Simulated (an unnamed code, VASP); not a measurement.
# K2Se in two plane-wave programs

Wanted: the spread between two codes on one cell, functional and k mesh. The cell is taken from a series of VASP runs on this material, whose earlier steps may have relaxed, scaled or displaced it; both programs get it as it stands.

Calculated with the unnamed code; plane waves, with VASP 6.6.1 beside it; relaxation of cell and atoms at PBEsol and relaxation of cell and atoms at PBEsol with D3(BJ).

## (1) The starting structure

It takes space group Fm-3m (No. 225, cubic). The conventional cell has a = 7.619 Å, b = 7.619 Å, c = 7.619 Å, α = 90.00°, β = 90.00°, γ = 90.00°. Se has 8 K at 3.30 Å nearest. Nearest to K lie 4 Se at 3.30 Å. Farther neighbours and most contacts between anions are not listed.

Structure file:

```
Se K
1.0
     0.00000    3.80939    3.80939
     3.80939    0.00000    3.80939
     3.80939    3.80939    0.00000
Se K
1 2
Direct
  0.00000 0.00000 0.00000
  0.75000 0.75000 0.75000
  0.25000 0.25000 0.25000
```

## (2) VASP: relaxation of cell and atoms, PBEsol

The relaxed volume is the usual yardstick between codes: its relative difference is about their pressure difference at one cell divided by the bulk modulus.

Lines of VASP's logs that name or quote its potential files are left out.

INCAR

```
SYSTEM = K2Se
PREC = Accurate
ENCUT = 450
EDIFF = 1E-06
NELM = 100
ISMEAR = 0
SIGMA = 0.03
LREAL = .FALSE.
ALGO = Normal
GGA = PS
NBANDS = 18
LORBIT = 11
LWAVE = .FALSE.
LCHARG = .FALSE.
KPAR = 4
IBRION = 2
NSW = 50
ISIF = 3
EDIFFG = -0.006
```

POSCAR

```
K2Se
1.0
    0.0000000000      3.8093884514      3.8093884514
    3.8093884514      0.0000000000      3.8093884514
    3.8093884514      3.8093884514      0.0000000000
Se K
1 2
Direct
    0.0000000000      0.0000000000      0.0000000000
    0.7500000000      0.7500000000      0.7500000000
    0.2500000000      0.2500000000      0.2500000000
```

KPOINTS

```
Automatic mesh
0
Gamma
6 6 6
0 0 0
```

PAW data sets: Se and K_sv (PBE family, release 64).

The run is started by

```console
mpirun -np 4 vasp_std
```

Numbers of over 12 decimals in the logs are rounded to 6 here.

Output:

```text
[banner, memory and clock lines left out]
running    4 mpi-ranks, on    1 nodes
 distrk:  each k-point on    1 cores,    4 groups
 distr:  one band on    1 cores,    1 groups

 POSCAR found type information on POSCAR SeK
 POSCAR found :  2 types and       3 ions
|                                                                             |
|               ----> ADVICE to this user running VASP <----                  |
|                                                                             |
|     You enforced a specific xc type in the INCAR file but a different       |
|     [... a line on the potential file left out ...]
|     I HOPE YOU KNOW WHAT YOU ARE DOING!                                     |
|                                                                             |

 LDA part: xc-table for (Slater+PW92), standard interpolation
 POSCAR, INCAR and KPOINTS ok, starting setup
 FFT: planning ... GRIDC
 FFT: planning ... GRID_SOFT
 FFT: planning ... GRID
 WAVECAR not read
 entering main loop
       N       E                     dE             d eps       ncg     rms          rms(c)
DAV:   1     0.136491165485E+03    0.13649E+03   -0.10246E+04   576   0.103E+03
DAV:   2     0.549120010901E+00   -0.13594E+03   -0.13325E+03   640   0.289E+02
DAV:   3    -0.101595511849E+02   -0.10709E+02   -0.10677E+02  1040   0.623E+01
DAV:   4    -0.103988334105E+02   -0.23928E+00   -0.23917E+00   816   0.872E+00
DAV:   5    -0.104080525939E+02   -0.92192E-02   -0.92185E-02   892   0.108E+00    0.494E+00
DAV:   6    -0.946303104530E+01    0.94502E+00   -0.22592E+00   742   0.608E+00    0.416E+00
DAV:   7    -0.936697265758E+01    0.96058E-01   -0.94138E-01   730   0.318E+00    0.271E+00
DAV:   8    -0.938909703780E+01   -0.22124E-01   -0.23340E-01   636   0.203E+00    0.842E-01
DAV:   9    -0.937585968935E+01    0.13237E-01   -0.64839E-02   662   0.810E-01    0.302E-01
DAV:  10    -0.937872092530E+01   -0.28612E-02   -0.61609E-03   630   0.321E-01    0.784E-02
DAV:  11    -0.937890188429E+01   -0.18096E-03   -0.15412E-03   770   0.127E-01    0.693E-02
DAV:  12    -0.937903273004E+01   -0.13085E-03   -0.40075E-04   616   0.711E-02    0.266E-02
DAV:  13    -0.937902658531E+01    0.61447E-05   -0.86340E-05   718   0.271E-02    0.108E-02
DAV:  14    -0.937902672946E+01   -0.14415E-06   -0.12608E-06   568   0.729E-03
   1 F= -.93790267E+01 E0= -.93790267E+01  d E =-.937903E+01
 curvature:   0.00 expect dE= 0.000E+00 dE for cont linesearch  0.000E+00
 trial: gam= 0.00000 g(F)=  0.270E-50 g(S)=  0.255E-06 ort = 0.000E+00 (trialstep = 0.100E+01)
 search vector abs. value=  0.255E-06
 reached required accuracy - stopping structural energy minimisation
```

From OUTCAR (step 2):

```text
ion  position               nearest neighbor table
   1  0.000  0.000  0.000-   2 3.30   2 3.30   2 3.30   3 3.30   3 3.30   3 3.30   3 3.30   2 3.30

  LATTYP: Found a face centered cubic cell.
 ALAT       =     7.6187769028

 Subroutine GETGRP returns: Found 48 space group operations
 (whereof 48 operations were pure point group operations)

The static configuration has the point symmetry O_h .

 Found     16 irreducible k-points:

   k-points           NKPTS =     16   k-points in BZ     NKDIM =     16   number of bands    NBANDS=     18

   dimension x,y,z NGX =    40 NGY =   40 NGZ =   40
   dimension x,y,z NGXF=    80 NGYF=   80 NGZF=   80

   ENCUT  =  450.0 eV  33.07 Ry    5.75 a.u.   9.32  9.32  9.32*2*pi/ulx,y,z

   NELECT =      24.0000    total number of electrons

 k-points in reciprocal lattice and weights: Automatic mesh
   0.00000000  0.00000000  0.00000000       0.005
   0.16666667  0.00000000  0.00000000       0.037
   0.33333333  0.00000000  0.00000000       0.037
   0.50000000  0.00000000  0.00000000       0.019
   0.16666667  0.16666667  0.00000000       0.028
   0.33333333  0.16666667  0.00000000       0.111
   0.50000000  0.16666667  0.00000000       0.111
  -0.33333333  0.16666667  0.00000000       0.111
  -0.16666667  0.16666667  0.00000000       0.056
[...]
-0.33333333  0.33333333  0.16666667       0.111
  -0.33333333  0.50000000  0.16666667       0.056

 average (electrostatic) potential at core
       1 -56.0643       2 -36.9418       3 -36.9418

 E-fermi :  -0.4720

 k-point     1 :       0.0000    0.0000    0.0000
  band No.  band energies     occupation
    ...
      8     -13.2407      2.00000
      9     -10.7234      2.00000
     10      -0.8312      2.00000
     11      -0.8312      2.00000
     12      -0.8312      2.00000
     13       1.4262      0.00000
     14       4.6067      0.00000
     15       4.6067      0.00000
     16       6.7129      0.00000
     17       6.7129      0.00000
    ...

 k-point     2 :       0.1667    0.0000    0.0000
  band No.  band energies     occupation
    ...
      8     -13.2553      2.00000
      9     -10.6732      2.00000
     10      -1.0495      2.00000
     11      -0.8030      2.00000
     12      -0.8030      2.00000
     13       2.0033      0.00000
     14       4.6267      0.00000
     15       4.6267      0.00000
     16       6.0668      0.00000
     17       6.6474      0.00000
    ...

 k-point     3 :       0.3333    0.0000    0.0000
  band No.  band energies     occupation
    ...
      8     -13.2940      2.00000
      9     -10.5790      2.00000
     10      -1.2959      2.00000
     11      -0.7466      2.00000
     12      -0.7466      2.00000
     13       3.0387      0.00000
     14       4.7405      0.00000
     15       4.7405      0.00000
     16       4.9434      0.00000
     17       6.4390      0.00000
    ...

  Total        0.0022969      0.0022969      0.0022969      0.0000000      0.0000000     -0.0000000
  in kB        0.0332854      0.0332854      0.0332854      0.0000000      0.0000000     -0.0000000
  external PRESSURE =       0.0332854 kB  Pullay stress =       0.0000000 kB

  energy-cutoff  :      450.00
  volume of cell :      110.56
      direct lattice vectors                 reciprocal lattice vectors
     0.000000000  3.809388451  3.809388451    -0.131254664  0.131254664  0.131254664
     3.809388451  0.000000000  3.809388451     0.131254664 -0.131254664  0.131254664
     3.809388451  3.809388451  0.000000000     0.131254664  0.131254664 -0.131254664

 POSITION                                       TOTAL-FORCE (eV/Angst)
 -----------------------------------------------------------------------------------
      0.00000      0.00000      0.00000        -0.000000     -0.000000     -0.000000
      5.71408      5.71408      5.71408         0.000000      0.000000      0.000000
      1.90469      1.90469      1.90469         0.000000     -0.000000     -0.000000
 -----------------------------------------------------------------------------------
    total drift:                               -0.000000     -0.000000      0.000000

  FREE ENERGIE OF THE ION-ELECTRON SYSTEM (eV)
  ---------------------------------------------------
  free  energy   TOTEN  =        -9.3790267295 eV

  energy  without entropy=       -9.3790267295  energy(sigma->0) =       -9.37902673

 reached required accuracy - stopping structural energy minimisation

 total charge
# of ion       s       p       d       tot
------------------------------------------
    1        1.433   2.407   0.001   3.840
    2        1.966   5.562   0.034   7.561
    3        1.966   5.562   0.034   7.561
--------------------------------------------------
tot          5.364  13.531   0.068  18.963

[... 3 further parts left out ...]
```

## (3) the unnamed code: relaxation of cell and atoms, PBEsol

The unnamed code runs on its default PAW (the set named soft_2) files.

The same cell, functional, mesh and smearing now go to the unnamed code, which takes its cutoff from its data sets.

input.yaml

```yaml
crystal:
  lattice:
    - [0.0, 3.8093884514, 3.8093884514]
    - [3.8093884514, 0.0, 3.8093884514]
    - [3.8093884514, 3.8093884514, 0.0]
  atoms:
    - { symbol: Se, position: [0.0, 0.0, 0.0] }
    - { symbol: K, position: [0.75, 0.75, 0.75] }
    - { symbol: K, position: [0.25, 0.25, 0.25] }
hamiltonian:
  xc: pbesol
  pseudopotentials: { kind: paw }
kpoints:
  mp_grid: { grid: [6, 6, 6] }
scf:
  occupations: { method: gaussian, width: 0.03 }
relax:
  f_tol: 0.01
  max_steps: 60
  cell: { stress_tol: 0.05 }
output:
  forces: true
  stress: true
```

The run is started by

```console
dft run input.yaml --threads 4 --pin off --max-ram 9216MiB --backend cpu --events-out ev --progress --plain --runs-dir out
```

Output:

```text
Engine: dft, aarch64-unknown-linux-gnu
Pseudopotentials: kind: paw
Pseudopotential: Se, paw, valence charge 16, recommended cutoff 420 eV (normal), Se.paw
Pseudopotential: K, paw, valence charge 9, recommended cutoff 420 eV (normal), K.paw
Functional definition: PBEsol
  exchange = pbesol_x
  correlation = pbesol_c
Crystal: 3 atoms, lattice volume = 110.559 Å³
Basis set: ecut = 420 eV, 2109 PW (Γ), exchange–correlation on 80×80×80 points (8 copies of the dense FFT grid, shifted against one another)
Bands: 21, of which v1, the nominal top of the filled ones, is band 17 counted from 1 (16 counted from 0)
Symmetry: 48 space group operations
Space group: Fm-3m (ITA 225), of the structure as read, at distance tolerance 4.8e-5 Å
k-points: 16 of 216
Non-local potential: Se, projectors of the file, l = 0: 2, l = 1: 2, l = 2: 3, l = 3: 1
Non-local potential: K, projectors of the file, l = 0: 3, l = 1: 2, l = 2: 2
PAW form: soft (Blöchl's): semilocal exchange-correlation on the pseudo side does not see the compensation charge
PAW frozen core: Se, regenerated for the run's functional, and the local potential with it (the file was generated under x = pbe(κ = 0.804, μ = 0.219515), c = pbe(β = 0.066725))
PAW frozen core: K, regenerated for the run's functional, and the local potential with it (the file was generated under x = pbe(κ = 0.804, μ = 0.219515), c = pbe(β = 0.066725))
PAW one-centre angular grid: Se, 590 points (default); XC on 64 Gauss nodes
PAW one-centre angular grid: K, 110 points (default); XC on 64 Gauss nodes
Initial density: superposition of atomic densities (neutral atoms: chi_scale 0, normalization atom), corrected by the library's trained network
Initial wavefunctions: pseudopotential atomic-orbital guess
Functional: x = pbesol(κ = 0.804, μ = 0.123457), c = pbesol(β = 0.046)
SCF iter   1: F=—  HF=-8459.533947 eV  |F-HF|=—  |Δ(HF+E_count)|=         —  Δρ=2.02e-3  dr2=4.13e-3  ethr=1.77e-3  ⟨swp⟩=6.6  Hψ=1676  notcnv=0
preconditioner: auto → none  [insulator: Δε(μ)=2.102 eV  Ē_g=13.795 eV  σ=0.030 eV  W_gap=1.00  n_scr=14 (ndim 8)  ℏωp=15.8 eV  f_vac=0.189  D(μ)=0.00/eV (n_scr^D=0)  ε∞_Penn≈2.3]
SCF iter   2: F=—  HF=-8459.531324 eV  |F-HF|=—  |Δ(HF+E_count)|=   2.62e-3  Δρ=7.43e-4  dr2=2.40e-4  ethr=1.21e-5  ⟨swp⟩=2.1  Hψ=720  notcnv=0
SCF iter   3: F=—  HF=-8459.531381 eV  |F-HF|=—  |Δ(HF+E_count)|=   5.67e-5  Δρ=2.72e-4  dr2=4.33e-5  ethr=7.07e-7  ⟨swp⟩=2.8  Hψ=599  notcnv=0
SCF iter   4: F=—  HF=-8459.531404 eV  |F-HF|=—  |Δ(HF+E_count)|=   2.35e-5  Δρ=7.54e-5  dr2=8.41e-6  ethr=1.27e-7  ⟨swp⟩=3.0  Hψ=553  notcnv=0
SCF iter   5: F=—  HF=-8459.531402 eV  |F-HF|=—  |Δ(HF+E_count)|=   1.80e-6  Δρ=1.04e-5  dr2=1.24e-7  ethr=2.47e-8  ⟨swp⟩=3.0  Hψ=608  notcnv=0
SCF iter   6: F=-8459.531403 eV  HF=-8459.531403 eV  |F-HF|=4.01e-8  |Δ(HF+E_count)|=   3.22e-7  Δρ=3.78e-6  dr2=1.22e-8  ethr=2.94e-10  ⟨swp⟩=3.9  Hψ=980  notcnv=0
SCF 1 converged in 6 iterations: F = -8459.531403 eV  dr2 = 1.22e-8
  greatest PAW one-centre occupation: 1.000 electrons in one spin orbital (limit 2), on the Se atom at site 0 (counted from 0), in its partial waves of l = 2
relax step   1: F+E_penalty+E_count = -8459.53140258 eV  Δ(F+E_penalty+E_count) = +0.000e0 eV  max|allowed force component| = 1.234e-17 eV/Å  Δτ_max = 0.0000 Å  P = -0.052 GPa  Ω = 110.559 Å³  (6 SCF iters, dr2 threshold 1.00e-7 eV, accepted)
[...]
relax step   2: F+E_penalty+E_count = -8459.53144794 eV  Δ(F+E_penalty+E_count) = -4.536e-5 eV  max|allowed force component| = 5.551e-17 eV/Å  Δτ_max = 0.0000 Å  P = -0.025 GPa  Ω = 110.387 Å³  energy of the carried Pulay correction = +3.667e-6 eV  (4 SCF iters, dr2 threshold 6.83e-9 eV, accepted)
[...]
relax step   3: F+E_penalty+E_count = -8459.53144676 eV  Δ(F+E_penalty+E_count) = +1.186e-6 eV  max|allowed force component| = 5.551e-17 eV/Å  Δτ_max = 0.0000 Å  P = -0.025 GPa  Ω = 110.387 Å³  stress off target by 2.53e-2 GPa  SCF on the basis re-selected at this cell (its energy is not comparable with the rows above)  (4 SCF iters)
basis re-selected at this cell: Δ(F+E_penalty+E_count) = +1.186e-6 eV, ΔP = -0.000 GPa vs the last step (what re-selecting the basis moved, of the pressure what is left beyond the Pulay correction that the steps carried, after the strain that the cell walked since its last selection, with what the two solves' SCF thresholds leave and, on support functions, any second-order correction that the steps lacked; it is no measure of the basis error at this ecutwfc). The dense FFT grid was sized anew with the basis: this SCF ran on 36×36×36 points, the steps before it on 40×40×40, so part of this shift can come from that change (see relax.cell in the input reference). [rest of the remark cut]
SCF converged after 4 iterations
Free energy (F): -8459.531447 eV
Harris-Foulkes:  -8459.531447 eV  (|F-HF|=9.09e-12)
Internal energy: -8459.531447 eV  (E = F + TS)
E sigma→0 (E₀):  -8459.531447 eV
Fermi energy:    3.920546 eV
--- Per-component energies (eV) ---
  E_band       = -641.246738
  E_kinetic    = 627.429910
  E_local      = -4252.952251  (includes V_loc(G=0)·N_el)
  E_nonlocal   = -565.787976
  E_hartree    = 1908.648530
  E_xc         = -371.059027
  E_vxc        = -426.485817  (∫ρ·V_xc dr)
  E_paw        = -3391.349228  (= ΣΔE_a)
  E_vpaw       = 159.252806  (= ΣTr[D̂ρ^β])
  E_aug_tail   = -0.000571  (compensation charges beyond the density's cutoff)
  E_ewald      = -2415.685055
  E_core_change = 1.224221  (= ΣΔE_core)
  E_smearing   = -0.000000  (= −TS)
  E_closure    = 0.000000  (closes the sum)
  Σ components = -8459.531447   (vs F -8459.531447, Δ=0.00e0)
--- Forces (eV/Å), atoms counted from 1 ---
  atom   1  Se    -0.00000000     0.00000000     0.00000000
  atom   2  K      0.00000000    -0.00000000    -0.00000000
  atom   3  K     -0.00000000     0.00000000     0.00000000
  max |Σ_I F_I| component: 1.39e-17 eV/Å
--- Stress (GPa, compression-positive) ---
       -0.025342      -0.000000      -0.000000
       -0.000000      -0.025342      -0.000000
       -0.000000      -0.000000      -0.025342
  P = ⅓ Tr σ = -0.0253 GPa (-0.253 kbar)
--- Relaxed structure (2 steps of the walk, 2 accepted, 1 SCFs on fresh bases) ---
  F+E_penalty+E_count = -8459.53144676 eV   max|allowed force component| = 5.551e-17 eV/Å   (the final SCF, on the basis selected at the relaxed cell)
  cell:  # Å, volume = 110.3872 Å³
    - [0, 3.807409, 3.807409]
    - [3.807409, 0, 3.807409]
    - [3.807409, 3.807409, 0]
  atoms:
    - { symbol: Se, position: [0, 0, 0] }
    - { symbol: K, position: [0.750000, 0.750000, 0.750000] }
    - { symbol: K, position: [0.250000, 0.250000, 0.250000] }
```

Wall time 2.1 s (4 threads of Arm Neoverse V2, shared host); peak memory 0.4 GiB.

(Part 1 of 2 ends here.)

[Lines on the potential files, build, host, timing and source positions are cut from VASP's logs without a mark.]

[Logs are printed without paths, hosts, clocks, repeated set-up lines and the standing remarks that a program may print on its own settings, such as how far it seeks lower states.]

[Hosts, paths, dates, database ids (printed as entryN), source tags and the programs' standing remarks are cut or masked in the printed files.]
